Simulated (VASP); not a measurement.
# Sc6FeTe2 (P-62m) in VASP: notebook

The runs below take Sc6FeTe2 through single point, with PBEsol.

Program: VASP 6.6.1. These are calculated values, not measurements. Logs are shortened: lines on timing, memory, paths and dates and some standing lists are left out, and cuts for length are marked.

## 1. The cell of the first run

Symmetry: P-62m, No. 189, hexagonal system. Conventional cell: a = 7.331 Å, b = 7.331 Å, c = 3.547 Å, α = 90.00°, β = 90.00°, γ = 120.00°. Within 3.3 Å of Sc (site symmetry m2m) lie 2 Fe at 2.49 Å and 2 Te at 2.86 Å and 8 Sc at 3.02 to 3.25 Å. Within 4.0 Å of Sc (site symmetry m2m) lie 1 Fe at 2.86 Å and 4 Te at 2.88 Å and 12 Sc at 3.06 to 3.92 Å. Fe (site symmetry -62m) has 9 Sc at 2.49 to 2.86 Å within 3.3 Å. Within 3.8 Å of Te (site symmetry -6) lie 9 Sc at 2.86 to 2.88 Å and 2 Te at 3.55 Å.

## 2. Single point, PBEsol (18.34 Å³/atom)

Contents of INCAR:

```
PREC = Accurate
ENCUT = 520
EDIFF = 1E-6
ISMEAR = 0
SIGMA = 0.1
LREAL = False
LASPH = True
NELM = 60
ALGO = Fast
ISIF = 2
LWAVE = False
LCHARG = False
GGA = PS
NBANDS = 53
```

Contents of KPOINTS:

```
Automatic mesh
0
Gamma
  6 6 10
```

Contents of POSCAR:

```
Sc6FeTe2
1.0
    7.3312324967      0.0000000000      0.0000000000
   -3.6656162484      6.3490335832      0.0000000000
    0.0000000000      0.0000000000      3.5470844642
Sc Fe Te
6 1 2
Direct
    0.2380358912      0.0000000000      0.5000000000
    0.7619641088      0.7619641088      0.5000000000
    0.0000000000      0.2380358912      0.5000000000
    0.6102676959      0.0000000000      0.0000000000
    0.3897323041      0.3897323041      0.0000000000
    0.0000000000      0.6102676959      0.0000000000
    0.0000000000      0.0000000000      0.0000000000
    0.3333333333      0.6666666667      0.5000000000
    0.6666666667      0.3333333333      0.5000000000
```

Potentials or basis: VASP PAW PBE potentials, release 64 (Sc_sv, Fe, Te).

Run with:

```console
$ cat potpaw_PBE.64/Sc_sv/POTCAR potpaw_PBE.64/Fe/POTCAR potpaw_PBE.64/Te/POTCAR > POTCAR
$ mpirun -np 1 vasp_std > vasp.out
```

OUTCAR:

```text
PREC = Accurate
   ENCUT = 520
   EDIFF = 1E-6
   ISMEAR = 0
   LREAL = False
   LASPH = True
   NELM = 60
   ISIF = 2
   GGA = PS

 ion  position               nearest neighbor table
   1  0.238  0.000  0.500-   7 2.49   7 2.49   8 2.86   9 2.86   2 3.02   3 3.02   6 3.06   6 3.06
                             5 3.06   5 3.06   4 3.25   4 3.25
   2  0.762  0.762  0.500-   7 2.49   7 2.49   8 2.86   9 2.86   1 3.02   3 3.02   6 3.06   6 3.06
                             4 3.06   4 3.06   5 3.25   5 3.25
   3  0.000  0.238  0.500-   7 2.49   7 2.49   9 2.86   8 2.86   2 3.02   1 3.02   4 3.06   4 3.06
                             5 3.06   5 3.06   6 3.25   6 3.25
   4  0.610  0.000  0.000-   7 2.86   9 2.88   9 2.88   8 2.88   8 2.88   3 3.06   3 3.06   2 3.06
                             2 3.06   1 3.25   1 3.25
   5  0.390  0.390  0.000-   7 2.86   9 2.88   9 2.88   8 2.88   8 2.88   3 3.06   3 3.06   1 3.06
                             1 3.06   2 3.25   2 3.25
   6  0.000  0.610  0.000-   7 2.86   8 2.88   8 2.88   9 2.88   9 2.88   1 3.06   1 3.06   2 3.06
                             2 3.06   3 3.25   3 3.25
   7  0.000  0.000  0.000-   2 2.49   2 2.49   1 2.49   1 2.49   3 2.49   3 2.49   5 2.86   4 2.86
                             6 2.86
   8  0.333  0.667  0.500-   1 2.86   3 2.86   2 2.86   6 2.88   6 2.88   4 2.88   4 2.88   5 2.88
                             5 2.88
   9  0.667  0.333  0.500-   3 2.86   1 2.86   2 2.86   4 2.88   4 2.88   6 2.88   6 2.88   5 2.88
                             5 2.88

  LATTYP: Found a hexagonal cell.
 ALAT       =     7.3312324967
 C/A-ratio  =     0.4838319431

  Lattice vectors:

 A1 = (   7.3312324967,   0.0000000000,   0.0000000000)
 A2 = (  -3.6656162484,   6.3490335832,   0.0000000000)
 A3 = (   0.0000000000,   0.0000000000,   3.5470844642)

Analysis of symmetry for initial positions (statically):
=====================================================================
 Subroutine PRICEL returns:
 Original cell was already a primitive cell.

 Routine SETGRP: Setting up the symmetry group for a
 hexagonal supercell.

 Subroutine GETGRP returns: Found 12 space group operations
 (whereof 12 operations were pure point group operations)
 out of a pool of 24 trial point group operations.

The static configuration has the point symmetry D_3h.

Analysis of symmetry for dynamics (positions and initial velocities):
=====================================================================
 Subroutine PRICEL returns:
 Original cell was already a primitive cell.

 Routine SETGRP: Setting up the symmetry group for a
 hexagonal supercell.

 Subroutine GETGRP returns: Found 12 space group operations
 (whereof 12 operations were pure point group operations)
 out of a pool of 24 trial point group operations.

The dynamic configuration has the point symmetry D_3h.

 Subroutine INISYM returns: Found 12 space group operations
 (whereof 12 operations are pure point group operations),
 and found     1 'primitive' translations

----------------------------------------------------------------------------------------

                                     Primitive cell

  volume of cell :     165.1034

  direct lattice vectors                    reciprocal lattice vectors
     7.331232497  0.000000000  0.000000000     0.136402713  0.078752143  0.000000000
    -3.665616248  6.349033583  0.000000000     0.000000000  0.157504286  0.000000000
     0.000000000  0.000000000  3.547084464     0.000000000  0.000000000  0.281921677

  length of vectors
     7.331232497  7.331232497  3.547084464     0.157504286  0.157504286  0.281921677

  position of ions in fractional coordinates (direct lattice)
     0.238035891  0.000000000  0.500000000
     0.761964109  0.761964109  0.500000000
     0.000000000  0.238035891  0.500000000
     0.610267696  0.000000000  0.000000000
     0.389732304  0.389732304  0.000000000
     0.000000000  0.610267696  0.000000000
     0.000000000  0.000000000  0.000000000
     0.333333333  0.666666667  0.500000000
     0.666666667  0.333333333  0.500000000

  ion indices of the primitive-cell ions
   primitive index   ion index
                 1           1
                 2           2
                 3           3
                 4           4
                 5           5
                 6           6
                 7           7
                 8           8
                 9           9

----------------------------------------------------------------------------------------

 KPOINTS: Automatic mesh

Automatic generation of k-mesh.
 Grid dimensions read from file:
 generate k-points for:    6    6   10

 Generating k-lattice:

  Cartesian coordinates                     Fractional coordinates (reciprocal lattice)
     0.022733785  0.013125357  0.000000000     0.166666667  0.000000000  0.000000000
     0.000000000  0.026250714  0.000000000     0.000000000  0.166666667  0.000000000
[... 60 lines left out ...]
   IALGO  =     68    algorithm
   IMIX   =      4    mixing-type and parameters
     AMIX     =   0.40;   BMIX     =  1.00
     AMIX_MAG =   1.60;   BMIX_MAG =  1.00
  volume/ion in A,a.u.               =      18.34       123.80
  Fermi-wavevector in a.u.,A,eV,Ry     =   1.317212  2.489169 23.606745  1.735047
  Thomas-Fermi vector in A             =   2.447269
   LORBIT       =      0    0 simple, 1 ext, 2 COOP (PROOUT), +10 PAW based schemes
   GGA     = PS    functional components
   LHFCALC =     F    Hartree Fock is set to
   AEXX    =    0.0000 exact exchange contribution
   IVDW    =     0    specifies the selected vdW correction
   LEPSILON=     F    determine dielectric tensor
   LRPA    =     F    only Hartree local field effects (RPA)
 non-spin polarized calculation
 RMM-DIIS sequential band-by-band and
 Gauss-broadening in eV      SIGMA  =   0.10
  energy-cutoff  :      520.00
  volume of cell :      165.10
 maximum number of plane-waves:      4483
 NGX is ok and might be reduce to    56
   NGX = 27   NGY = 27   NGZ = 13

 number of electron      86.0000002 magnetization

 Free energy of the ion-electron system (eV)
  ---------------------------------------------------
  ext. energy  EPLUGINS =         0.00000000
  ---------------------------------------------------
  free energy    TOTEN  =       -60.83986175 eV

  energy without entropy =      -60.80161230  energy(sigma->0) =      -60.82073702

 E-fermi :   7.3536     XC(G=0): -11.4007

 val. band max:        7.3489801328   @ k =   0.5000   0.0000   0.3000
 cond. band min:       7.3539280645   @ k =   0.1667   0.0000   0.0000
 fundamental gap:      0.0049479317
 Fermi energy:         7.3535908978

 k-point     1 :       0.0000    0.0000    0.0000
  band No.  band energies     occupation
      1     -41.6119      2.00000
      2     -41.6009      2.00000
      3     -41.6009      2.00000
      4     -41.1626      2.00000
      5     -41.1283      2.00000
      6     -41.1283      2.00000
[... 45 lines left out ...]
     52       9.1735      0.00000
     53       9.6971      0.00000

 k-point     2 :       0.1667    0.0000    0.0000
  band No.  band energies     occupation
      1     -41.6110      2.00000
      2     -41.6014      2.00000
      3     -41.6013      2.00000
      4     -41.1635      2.00000
      5     -41.1281      2.00000
      6     -41.1277      2.00000
[... 45 lines left out ...]
     52       9.2332      0.00000
     53       9.5950      0.00000

 k-point     3 :       0.3333   -0.0000    0.0000
  band No.  band energies     occupation
      1     -41.6087      2.00000
      2     -41.6031      2.00000
      3     -41.6018      2.00000
      4     -41.1651      2.00000
      5     -41.1278      2.00000
      6     -41.1266      2.00000
[... 45 lines left out ...]
     52       9.2604      0.00000
     53       9.4998      0.00000
[... 1065 lines left out ...]
 k-point    23 :       0.1667    0.0000    0.3000
  band No.  band energies     occupation
      1     -41.6009      2.00000
      2     -41.5954      2.00000
      3     -41.5953      2.00000
      4     -41.1615      2.00000
      5     -41.1242      2.00000
      6     -41.1240      2.00000
[... 45 lines left out ...]
     52       9.3008      0.00000
     53       9.5340      0.00000

 k-point    24 :       0.3333   -0.0000    0.3000
  band No.  band energies     occupation
      1     -41.5997      2.00000
      2     -41.5964      2.00000
      3     -41.5956      2.00000
      4     -41.1620      2.00000
      5     -41.1240      2.00000
      6     -41.1237      2.00000
[... 45 lines left out ...]
     52       9.4273      0.00000
     53       9.9443      0.00000

 [... further k-points ...]
[... 5 lines left out ...]
  --------------------------------------------------------------------------------------
  -------------------------------------------------------------------------------------
  Total       13.7455911     13.7455911     13.6578160     -0.0000000     -0.0000000      0.0000000
  in kB      133.3883368    133.3883368    132.5365595     -0.0000000     -0.0000000      0.0000000
  external PRESSURE =     133.1044110 kB  Pullay stress =       0.0000000 kB

 VOLUME and BASIS-vectors are now :
 -----------------------------------------------------------------------------
  energy-cutoff  :      520.00
  volume of cell :      165.10
      direct lattice vectors                 reciprocal lattice vectors
     7.331232497  0.000000000  0.000000000     0.136402713  0.078752143  0.000000000
    -3.665616248  6.349033583  0.000000000     0.000000000  0.157504286  0.000000000
     0.000000000  0.000000000  3.547084464     0.000000000  0.000000000  0.281921677

 POSITION                                       TOTAL-FORCE (eV/Angst)
 -----------------------------------------------------------------------------------
      1.74510      0.00000      1.77354         0.002414      0.000000     -0.000000
      2.79307      4.83774      1.77354        -0.001207     -0.002091      0.000000
     -0.87255      1.51130      1.77354        -0.001207      0.002091      0.000000
      4.47401      0.00000      0.00000         0.001652      0.000000     -0.000000
      1.42861      2.47442      0.00000        -0.000826     -0.001431     -0.000000
     -2.23701      3.87461      0.00000        -0.000826      0.001431     -0.000000
      0.00000      0.00000      0.00000         0.000000      0.000000     -0.000000
     -0.00000      4.23269      1.77354         0.000000      0.000000     -0.000000
      3.66562      2.11634      1.77354         0.000000      0.000000     -0.000000
 -----------------------------------------------------------------------------------
    total drift:                               -0.000001     -0.000002      0.000001

  FREE ENERGIE OF THE ION-ELECTRON SYSTEM (eV)
  ---------------------------------------------------
  free  energy   TOTEN  =       -60.8398617506 eV

  energy  without entropy=      -60.8016122994  energy(sigma->0) =      -60.82073702
```

It took 6.5 min on 1 thread of Intel Xeon Platinum 8488C (Sapphire Rapids), shared host; peak memory 0.49 GiB.

What came out:

* Free energy: -60.8399 eV
* Pressure: 13.3 GPa
* Band gap on the k mesh: zero (bands 43 and 44 overlap by 0.43 eV)

Forces on the atoms (eV/Å):
```
Sc   0.002  0.000  0.000
Sc  -0.001 -0.002  0.000
Sc  -0.001  0.002  0.000
Sc   0.002  0.000  0.000
Sc  -0.001 -0.001  0.000
Sc  -0.001  0.001  0.000
Fe   0.000  0.000  0.000
Te   0.000  0.000  0.000
Te   0.000  0.000  0.000
```

Stress tensor (GPa, compression positive):
```
13.34  0.00  0.00
 0.00 13.34  0.00
 0.00  0.00 13.25
```

Caveat: the cell stands under pressure; the PAW data sets were made with another functional, which shifts forces and pressure a little; spin-orbit coupling is left out, which moves the levels of the heavy elements; the run has no spin polarisation.

## 3. Single point, PBEsol (18.97 Å³/atom)

This run uses another cell than the first one, of 18.97 Å³/atom.

Contents of INCAR:

```
  PREC = Accurate
  ENCUT = 520
  EDIFF = 1E-6
  ISMEAR = 0
  SIGMA = 0.1
  LREAL = False
  LASPH = True
  NELM = 60
  ALGO = Fast
  ISIF = 2
  LWAVE = False
  LCHARG = False
  GGA = PS
  NBANDS = 53
```

KPOINTS is that of step 2.

Contents of POSCAR:

```
Sc6FeTe2
1.0
    7.4044119166      0.0000000000      0.0000000000
   -3.7022059583      6.4124088199      0.0000000000
    0.0000000000      0.0000000000      3.5958626378
Sc Fe Te
6 1 2
Direct
    0.2369874611      0.0000000000      0.5000000000
    0.7630125389      0.7630125389      0.5000000000
    0.0000000000      0.2369874611      0.5000000000
    0.6110241091      0.0000000000      0.0000000000
    0.3889758909      0.3889758909      0.0000000000
    0.0000000000      0.6110241091      0.0000000000
    0.0000000000      0.0000000000      0.0000000000
    0.3333333333      0.6666666667      0.5000000000
    0.6666666667      0.3333333333      0.5000000000
```

Potentials or basis: VASP PAW PBE potentials, release 64 (Sc_sv, Fe, Te).

Run with:

```console
$ cat potpaw_PBE.64/Sc_sv/POTCAR potpaw_PBE.64/Fe/POTCAR potpaw_PBE.64/Te/POTCAR > POTCAR
$ mpirun -np 1 vasp_std > vasp.out
```

Run time: 7.8 min. Hardware: 1 thread of Intel Xeon Platinum 8488C (Sapphire Rapids), shared host; peak memory 0.49 GiB.

Results (log left out):

* Free energy: -61.2354 eV
* Pressure: 9.2 GPa
* Band gap on the k mesh: zero (bands 43 and 44 overlap by 0.44 eV)

Stress tensor (GPa, compression positive):
```
9.24 0.00 0.00
0.00 9.24 0.00
0.00 0.00 9.14
```

Levels at points of the mesh, in eV from the Fermi level:
```csv
k point,band 41,band 42,band 43,band 44,band 45,band 46
"(0.00, 0.00, 0.00)",-1.25,0.24,0.24,1.07,1.08,1.23
"(0.50, 0.00, 0.00)",-0.75,-0.50,-0.49,0.78,1.03,1.22
"(0.00, 0.00, 0.50)",-0.46,-0.38,-0.20,-0.20,0.51,0.51
"(0.50, 0.00, 0.50)",-0.58,-0.40,-0.24,-0.12,0.11,0.29
```

Caveat: the cell stands under pressure; the PAW data sets were made with another functional, which shifts forces and pressure a little; spin-orbit coupling is left out, which moves the levels of the heavy elements; the run has no spin polarisation.

## 4. Single point, PBEsol

This run uses another cell than the first one, of 22.14 Å³/atom.

INCAR: that of step 3 with these lines changed.

```diff
@@ -2,3 +2,3 @@
   ENCUT = 520
-  EDIFF = 1E-6
+  EDIFF = 1E-7
   ISMEAR = 0
```

Contents of KPOINTS:

```
regular mesh
0
Gamma
  6 6 10
```

Contents of POSCAR:

```
Sc6FeTe2
1.0
    7.7316354258      0.0000000000      0.0000000000
   -3.8658177129      6.6957926915      0.0000000000
    0.0000000000      0.0000000000      3.8481860300
Sc Fe Te
6 1 2
Direct
    0.2306604618      0.0000000000      0.5000000000
    0.7693395382      0.7693395382      0.5000000000
    0.0000000000      0.2306604618      0.5000000000
    0.6180819131      0.0000000000      0.0000000000
    0.3819180869      0.3819180869      0.0000000000
    0.0000000000      0.6180819131      0.0000000000
    0.0000000000      0.0000000000      0.0000000000
    0.3333333333      0.6666666667      0.5000000000
    0.6666666667      0.3333333333      0.5000000000
```

Run with:

```console
$ cat potpaw_PBE.64/Sc_sv/POTCAR potpaw_PBE.64/Fe/POTCAR potpaw_PBE.64/Te/POTCAR > POTCAR
$ mpirun -np 1 vasp_std > vasp.out
```

It took 12 min on 1 thread of Intel Xeon Platinum 8488C (Sapphire Rapids), shared host; peak memory 0.57 GiB.

The run converged. Its results:

```
Free energy            : -61.5461 eV
Pressure               : -3.9 GPa
Largest force          : 0.004 eV/Å
Band gap on the k mesh : zero (bands 43 and 44 overlap by 0.45 eV)
```

Forces in eV/Å, atoms in the order of the input:
```
Sc   0.004  0.000  0.000
Sc  -0.002 -0.003  0.000
Sc  -0.002  0.003  0.000
Sc  -0.004  0.000  0.000
Sc   0.002  0.004  0.000
Sc   0.002 -0.004  0.000
Fe   0.000  0.000  0.000
Te   0.000  0.000  0.000
Te   0.000  0.000  0.000
```

Stress tensor (GPa, compression positive):
```
-3.70  0.00  0.00
 0.00 -3.70  0.00
 0.00  0.00 -4.41
```

Levels at points of the mesh, in eV from the Fermi level:
| k point | band 40 | band 41 | band 42 | band 43 | band 44 | band 45 | band 46 | band 47 |
| --- | --- | --- | --- | --- | --- | --- | --- | --- |
| (0.00, 0.00, 0.00) | -1.34 | -1.09 | 0.23 | 0.23 | 0.73 | 0.85 | 0.85 | 0.97 |
| (0.50, 0.00, 0.00) | -1.29 | -0.67 | -0.49 | -0.37 | 0.52 | 0.76 | 1.05 | 1.08 |
| (0.00, 0.00, 0.50) | -0.47 | -0.47 | -0.30 | -0.22 | -0.22 | 0.40 | 0.40 | 0.47 |
| (0.50, 0.00, 0.50) | -1.02 | -0.60 | -0.36 | -0.29 | 0.00 | 0.14 | 0.21 | 0.26 |

Caveat: the cell stands under tension; the PAW data sets were made with another functional, which shifts forces and pressure a little; spin-orbit coupling is left out, which moves the levels of the heavy elements; the run has no spin polarisation. Spin polarisation is off, so any magnetic state and its effect on volume and gap are missing.

## 5. The runs side by side

```tsv
cell	further INCAR settings	gap on the mesh (eV)	pressure (GPa)
a = 7.331, b = 7.331, c = 3.547 Å, angles 90.0, 90.0, 120.0°, 9 atoms, atomic positions A	ALGO = Fast; EDIFF = 1e-06; NBANDS = 53	none	13.3
a = 7.404, b = 7.404, c = 3.596 Å, angles 90.0, 90.0, 120.0°, 9 atoms, atomic positions B	ALGO = Fast; EDIFF = 1e-06; NBANDS = 53	none	9.2
a = 7.732, b = 7.732, c = 3.848 Å, angles 90.0, 90.0, 120.0°, 9 atoms, atomic positions C	ALGO = Fast; EDIFF = 1e-07; NBANDS = 53	none	-3.9
```

Alike in all rows: task single point; level PBEsol; potentials or basis VASP PAW PBE potentials, release 64 (Sc_sv, Fe, Te); no spin polarisation; k mesh 6 × 6 × 10; cutoff (eV) 520; smearing gaussian 0.1 eV.

Caveats: the PAW data sets were made with another functional, which shifts forces and pressure a little; spin-orbit coupling is left out, which moves the levels of the heavy elements; the run has no spin polarisation; the cell stands under pressure (at least some runs); the cell stands under tension (at least some runs).

Total energies depend on the potentials used, so only differences within one code and one set of settings carry meaning.
